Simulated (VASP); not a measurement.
# MnIr (R-3m) in VASP: single point with PBEsol

Aim: the single point of MnIr with PBEsol.

Program: VASP 6.6.1. These are calculated values, not measurements. Logs are shortened: lines on timing, memory, paths and dates and some standing lists are left out, and cuts for length are marked.

## (1) The cell of the first run

The structure is trigonal, space group R-3m (No. 166). Conventional cell: a = 2.676 Å, b = 2.676 Å, c = 12.850 Å, α = 90.00°, β = 90.00°, γ = 120.00°. Within 3.5 Å of Mn (site symmetry -3m) lie 6 Ir at 2.64 Å and 6 Mn at 2.68 Å. Within 3.5 Å of Ir (site symmetry -3m) lie 6 Mn at 2.64 Å and 6 Ir at 2.68 Å.

## (2) Single point, PBEsol, collinear spin, ferromagnetic start (13.28 Å³/atom)

File INCAR:

```
SYSTEM = MnIr
PREC = Accurate ; ENCUT = 520
EDIFF = 1E-6 ; ISMEAR = 0
SIGMA = 0.1 ; LREAL = .False.
LASPH = .True. ; NELM = 150
ALGO = Fast ; ISIF = 2
LWAVE = .False. ; LCHARG = .False.
ISPIN = 2 ; MAGMOM = 1.18 0
LORBIT = 11 ; LMAXMIX = 4
GGA = PS ; NBANDS = 22
```

File KPOINTS:

```
Automatic mesh
0
Gamma
  18 18 18
  0 0 0
```

File POSCAR:

```
MnIr
1.0
    1.3378160338      0.7723884473      4.2834123682
   -1.3378160338      0.7723884473      4.2834123682
    0.0000000000     -1.5447768945      4.2834123682
Mn Ir
1 1
Direct
    0.5000000000      0.5000000000      0.5000000000
    0.0000000000      0.0000000000      0.0000000000
```

Potentials or basis: VASP PAW PBE potentials, release 64 (Mn_pv, Ir).

Command:

```sh
$ cat potpaw_PBE.64/Mn_pv/POTCAR potpaw_PBE.64/Ir/POTCAR > POTCAR
$ mpirun -np 1 vasp_std > vasp.out
```

OUTCAR:

```text
SYSTEM = MnIr
   PREC = Accurate
   ENCUT = 520
   EDIFF = 1E-6
   ISMEAR = 0
   LREAL = .False.
   LASPH = .True.
   NELM = 150
   ISIF = 2
   ISPIN = 2
   LORBIT = 11
   GGA = PS

 ion  position               nearest neighbor table
   1  0.500  0.500  0.500-   2 2.64   2 2.64   2 2.64   2 2.64   2 2.64   2 2.64
   2  0.000  0.000  0.000-   1 2.64   1 2.64   1 2.64   1 2.64   1 2.64   1 2.64

  LATTYP: Found a trigonal (rhomboedric) cell.
 ALAT       =     4.5534555197
 COS(alpha) =     0.8273603321

  Lattice vectors:

 A1 = (   1.3378160338,   0.7723884473,   4.2834123682)
 A2 = (  -1.3378160338,   0.7723884473,   4.2834123682)
 A3 = (   0.0000000000,  -1.5447768945,   4.2834123682)

Analysis of symmetry for initial positions (statically):
=====================================================================
 Subroutine PRICEL returns:
 Original cell was already a primitive cell.

 Routine SETGRP: Setting up the symmetry group for a
 trigonal (rhombohedral) supercell.

 Subroutine GETGRP returns: Found 12 space group operations
 (whereof 12 operations were pure point group operations)
 out of a pool of 12 trial point group operations.

The static configuration has the point symmetry D_3d.

Analysis of symmetry for dynamics (positions and initial velocities):
=====================================================================
 Subroutine PRICEL returns:
 Original cell was already a primitive cell.

 Routine SETGRP: Setting up the symmetry group for a
 trigonal (rhombohedral) supercell.

 Subroutine GETGRP returns: Found 12 space group operations
 (whereof 12 operations were pure point group operations)
 out of a pool of 12 trial point group operations.

The dynamic configuration has the point symmetry D_3d.

Analysis of structural, dynamic, and magnetic symmetry:
=====================================================================
 Subroutine PRICEL returns:
 Original cell was already a primitive cell.

 Routine SETGRP: Setting up the symmetry group for a
 trigonal (rhombohedral) supercell.

 Subroutine GETGRP returns: Found 12 space group operations
 (whereof 12 operations were pure point group operations)
 out of a pool of 12 trial point group operations.

The overall configuration has the point symmetry D_3d.

 Subroutine INISYM returns: Found 12 space group operations
 (whereof 12 operations are pure point group operations),
 and found     1 'primitive' translations

----------------------------------------------------------------------------------------

                                     Primitive cell

  volume of cell :      26.5567

  direct lattice vectors                    reciprocal lattice vectors
     1.337816034  0.772388447  4.283412368     0.373743465  0.215780890  0.077819576
    -1.337816034  0.772388447  4.283412368    -0.373743465  0.215780890  0.077819576
     0.000000000 -1.544776894  4.283412368     0.000000000 -0.431561780  0.077819576

  length of vectors
     4.553455520  4.553455520  4.553455520     0.438521900  0.438521900  0.438521900

  position of ions in fractional coordinates (direct lattice)
     0.500000000  0.500000000  0.500000000
     0.000000000  0.000000000  0.000000000

  ion indices of the primitive-cell ions
   primitive index   ion index
                 1           1
                 2           2

----------------------------------------------------------------------------------------

 KPOINTS: Automatic mesh

Automatic generation of k-mesh.
 Grid dimensions read from file:
 generate k-points for:   18   18   18

 Generating k-lattice:

  Cartesian coordinates                     Fractional coordinates (reciprocal lattice)
     0.020763526  0.011987827  0.004323310     0.055555556  0.000000000  0.000000000
    -0.020763526  0.011987827  0.004323310     0.000000000  0.055555556  0.000000000
     0.000000000 -0.023975654  0.004323310    -0.000000000 -0.000000000  0.055555556

  Length of vectors
     0.024362328  0.024362328  0.024362328

  Shift w.r.t. Gamma in fractional coordinates (k-lattice)
     0.000000000  0.000000000  0.000000000

 Subroutine IBZKPT returns following result:
 ===========================================

 Found    580 irreducible k-points:

 Following reciprocal coordinates:
            Coordinates               Weight
  0.000000  0.000000  0.000000      1.000000
  0.055556 -0.000000  0.000000      6.000000
  0.111111 -0.000000  0.000000      6.000000
  0.166667  0.000000  0.000000      6.000000
  0.222222  0.000000 -0.000000      6.000000
  0.277778  0.000000  0.000000      6.000000
[... 16 lines left out ...]
 -0.277778  0.055556  0.000000     12.000000
 -0.222222  0.055556  0.000000     12.000000
 [... further k-points ...]
   k-points           NKPTS =    580   k-points in BZ     NKDIM =    580   number of bands    NBANDS=     22
   number of dos      NEDOS =    301   number of ions     NIONS =      2
   total plane-waves  NPLWV =  46656
   dimension x,y,z NGX =    36 NGY =   36 NGZ =   36
   dimension x,y,z NGXF=    72 NGYF=   72 NGZF=   72
   ions per type =               1   1
   NGX,Y,Z   is equivalent  to a cutoff of  13.14, 13.14, 13.14 a.u.
   NGXF,Y,Z  is equivalent  to a cutoff of  26.29, 26.29, 26.29 a.u.
 SYSTEM =  MnIr
   PREC   = accura    normal or accurate (medium, high low for compatibility)
   ISTART =      0    job   : 0-new  1-cont  2-samecut
   ICHARG =      2    charge: 1-file 2-atom 10-const
   ISPIN  =      2    spin polarized calculation?
   LNONCOLLINEAR =      F non collinear calculations
   LSORBIT =      F    spin-orbit coupling
   LASPH  =      T    aspherical Exc in radial PAW
   ENCUT  =  520.0 eV  38.22 Ry    6.18 a.u.   8.47  8.47  8.47*2*pi/ulx,y,z
   NELM   =    150;   NELMIN=  2; NELMDL= -5     # of ELM steps
   EDIFF  = 0.1E-05   stopping-criterion for ELM
   LREAL  =      F    real-space projection
   EDIFFG = 0.1E-04   stopping-criterion for IOM
   NSW    =      0    number of steps for IOM
   IBRION =     -1    ionic relax: 0-MD 1-quasi-New 2-CG
   NFREE  =      0    steps in history (QN), initial steepest desc. (CG)
   ISIF   =      2    stress and relaxation
   ISYM   =      2    0-nonsym 1-usesym 2-fastsym
   POTIM  = 0.5000    time-step for ionic-motion
   TEBEG  =    0.0;   TEEND  =   0.0 temperature during run
   PSTRESS=    0.0 pullay stress
   NELECT =      22.0000    total number of electrons
   NUPDOWN=      -1.0000    fix difference up-down
   EMIN   =  10.00;   EMAX   =-10.00  energy-range for DOS
   EFERMI =   0.00;   METHOD = LEGACY
   ISMEAR =     0;   SIGMA  =   0.10  broadening in eV -4-tet -1-fermi 0-gaus
   EFERMI_NEDOS =   21; number of points for ismear=-14 and -15
   IALGO  =     68    algorithm
   IMIX   =      4    mixing-type and parameters
     AMIX     =   0.40;   BMIX     =  1.00
     AMIX_MAG =   1.60;   BMIX_MAG =  1.00
  volume/ion in A,a.u.               =      13.28        89.61
  Fermi-wavevector in a.u.,A,eV,Ry     =   1.537534  2.905517 32.164304  2.364010
  Thomas-Fermi vector in A             =   2.644029
   LORBIT       =     11    0 simple, 1 ext, 2 COOP (PROOUT), +10 PAW based schemes
   GGA     = PS    functional components
   LHFCALC =     F    Hartree Fock is set to
   AEXX    =    0.0000 exact exchange contribution
   IVDW    =     0    specifies the selected vdW correction
   LEPSILON=     F    determine dielectric tensor
   LRPA    =     F    only Hartree local field effects (RPA)
 spin polarized calculation
 RMM-DIIS sequential band-by-band and
 Gauss-broadening in eV      SIGMA  =   0.10
  energy-cutoff  :      520.00
  volume of cell :       26.56
 maximum number of plane-waves:       730
 NGX is ok and might be reduce to    36
   NGX = 17   NGY = 17   NGZ = 17

 number of electron      22.0000004 magnetization       1.4649443

 Free energy of the ion-electron system (eV)
  ---------------------------------------------------
  ext. energy  EPLUGINS =         0.00000000
  ---------------------------------------------------
  free energy    TOTEN  =       -19.57672716 eV

  energy without entropy =      -19.56562212  energy(sigma->0) =      -19.57117464

 E-fermi :   9.3702     XC(G=0): -13.7253

 val. band max:        9.3690952248   @ k =  -0.2778  -0.3333   0.0556
 cond. band min:       9.3706257041   @ k =   0.5000   0.1667  -0.0000
 fundamental gap:      0.0015304794
 Fermi energy:         9.3701849400

 spin component 1

 k-point     1 :       0.0000    0.0000    0.0000
  band No.  band energies     occupation
      1     -39.3637      1.00000
      2     -39.0821      1.00000
      3     -39.0821      1.00000
      4      -0.5125      1.00000
      5       2.9852      1.00000
      6       5.8611      1.00000
[... 14 lines left out ...]
     21      32.0979      0.00000
     22      32.1128      0.00000

 k-point     2 :       0.0556   -0.0000    0.0000
  band No.  band energies     occupation
      1     -39.3628      1.00000
      2     -39.0903      1.00000
      3     -39.0841      1.00000
      4      -0.3846      1.00000
      5       3.0732      1.00000
      6       5.7775      1.00000
[... 14 lines left out ...]
     21      31.3265      0.00000
     22      32.0034      0.00000

 k-point     3 :       0.1111   -0.0000    0.0000
  band No.  band energies     occupation
      1     -39.3601      1.00000
      2     -39.1136      1.00000
      3     -39.0897      1.00000
      4      -0.0121      1.00000
      5       3.3263      1.00000
      6       5.5556      1.00000
[... 14 lines left out ...]
     21      29.8933      0.00000
     22      31.7519      0.00000
[... 476 lines left out ...]
 k-point    23 :      -0.2778    0.0556    0.0000
  band No.  band energies     occupation
      1     -39.3422      1.00000
      2     -39.2617      1.00000
      3     -39.1292      1.00000
      4       2.3374      1.00000
      5       4.2183      1.00000
      6       4.8030      1.00000
[... 14 lines left out ...]
     21      29.3163      0.00000
     22      30.4564      0.00000

 k-point    24 :      -0.2222    0.0556    0.0000
  band No.  band energies     occupation
      1     -39.3475      1.00000
      2     -39.2178      1.00000
      3     -39.1175      1.00000
      4       1.7088      1.00000
      5       4.1588      1.00000
      6       5.0972      1.00000
[... 14 lines left out ...]
     21      29.6530      0.00000
     22      30.7073      0.00000

 [... further k-points ...]

 spin component 2

 k-point     1 :       0.0000    0.0000    0.0000
  band No.  band energies     occupation
      1     -37.7601      1.00000
      2     -37.4924      1.00000
      3     -37.4924      1.00000
      4      -0.4190      1.00000
      5       3.1168      1.00000
      6       5.9541      1.00000
[... 14 lines left out ...]
     21      32.1550      0.00000
     22      32.2199      0.00000

 k-point     2 :       0.0556   -0.0000    0.0000
  band No.  band energies     occupation
      1     -37.7591      1.00000
      2     -37.5010      1.00000
      3     -37.4944      1.00000
      4      -0.2898      1.00000
      5       3.2029      1.00000
      6       5.8686      1.00000
[... 14 lines left out ...]
     21      31.3895      0.00000
     22      32.0723      0.00000

 k-point     3 :       0.1111   -0.0000    0.0000
  band No.  band energies     occupation
      1     -37.7563      1.00000
      2     -37.5260      1.00000
      3     -37.5004      1.00000
      4       0.0867      1.00000
      5       3.4500      1.00000
      6       5.6444      1.00000
[... 14 lines left out ...]
     21      29.9621      0.00000
     22      31.8639      0.00000
[... 476 lines left out ...]
 k-point    23 :      -0.2778    0.0556    0.0000
  band No.  band energies     occupation
      1     -37.7371      1.00000
      2     -37.6838      1.00000
      3     -37.5422      1.00000
      4       2.4204      1.00000
      5       4.3113      1.00000
      6       4.9316      1.00000
[... 14 lines left out ...]
     21      29.6432      0.00000
     22      30.5563      0.00000

 k-point    24 :      -0.2222    0.0556    0.0000
  band No.  band energies     occupation
      1     -37.7427      1.00000
      2     -37.6371      1.00000
      3     -37.5299      1.00000
      4       1.8165      1.00000
      5       4.2419      1.00000
      6       5.2748      1.00000
[... 14 lines left out ...]
     21      29.8954      0.00000
     22      30.8708      0.00000

 [... further k-points ...]

------------------------ aborting loop because EDIFF is reached ----------------------------------------

  FORCE on cell =-STRESS in cart. coord.  units (eV):
  Direction    XX          YY          ZZ          XY          YZ          ZX
  --------------------------------------------------------------------------------------
  -------------------------------------------------------------------------------------
  Total       -2.3267077     -2.3267077     -2.3916471      0.0000000     -0.0000000      0.0000000
  in kB     -140.3715514   -140.3715514   -144.2893832      0.0000000     -0.0000000      0.0000000
  external PRESSURE =    -141.6774954 kB  Pullay stress =       0.0000000 kB

 VOLUME and BASIS-vectors are now :
 -----------------------------------------------------------------------------
  energy-cutoff  :      520.00
  volume of cell :       26.56
      direct lattice vectors                 reciprocal lattice vectors
     1.337816034  0.772388447  4.283412368     0.373743465  0.215780890  0.077819576
    -1.337816034  0.772388447  4.283412368    -0.373743465  0.215780890  0.077819576
     0.000000000 -1.544776894  4.283412368     0.000000000 -0.431561780  0.077819576

 POSITION                                       TOTAL-FORCE (eV/Angst)
 -----------------------------------------------------------------------------------
      0.00000      0.00000      6.42512        -0.000000      0.000000      0.000000
      0.00000      0.00000      0.00000         0.000000      0.000000     -0.000000
 -----------------------------------------------------------------------------------
    total drift:                                0.000000     -0.000000      0.000000

  FREE ENERGIE OF THE ION-ELECTRON SYSTEM (eV)
  ---------------------------------------------------
  free  energy   TOTEN  =       -19.5767271551 eV

  energy  without entropy=      -19.5656221151  energy(sigma->0) =      -19.57117464

 total charge

# of ion       s       p       d       tot
------------------------------------------
    1        0.347   6.321   5.053  11.720
    2        0.719   0.755   6.960   8.433
--------------------------------------------------
tot          1.066   7.075  12.012  20.154

 magnetization (x)

# of ion       s       p       d       tot
------------------------------------------
    1        0.002   0.008   1.483   1.492
    2       -0.007  -0.015  -0.048  -0.069
--------------------------------------------------
tot         -0.005  -0.007   1.435   1.423
```

Wall time 13 min (1 thread of Intel Xeon 6975P-C (Granite Rapids), shared host); peak memory 0.67 GiB.

What came out:

```yaml
Free_energy: -19.5767 eV
Pressure: -14.2 GPa
Net_moment: 1.46 μB per cell
Site_moments: Mn +1.49; Ir -0.07 μB
Valence_electrons_inside_the_program's_atomic_spheres: Mn 11.72; Ir 8.43
```

Caveat: the cell stands under tension; the PAW data sets were made with another functional, which shifts forces and pressure a little; spin-orbit coupling is left out, which moves the levels of the heavy elements.
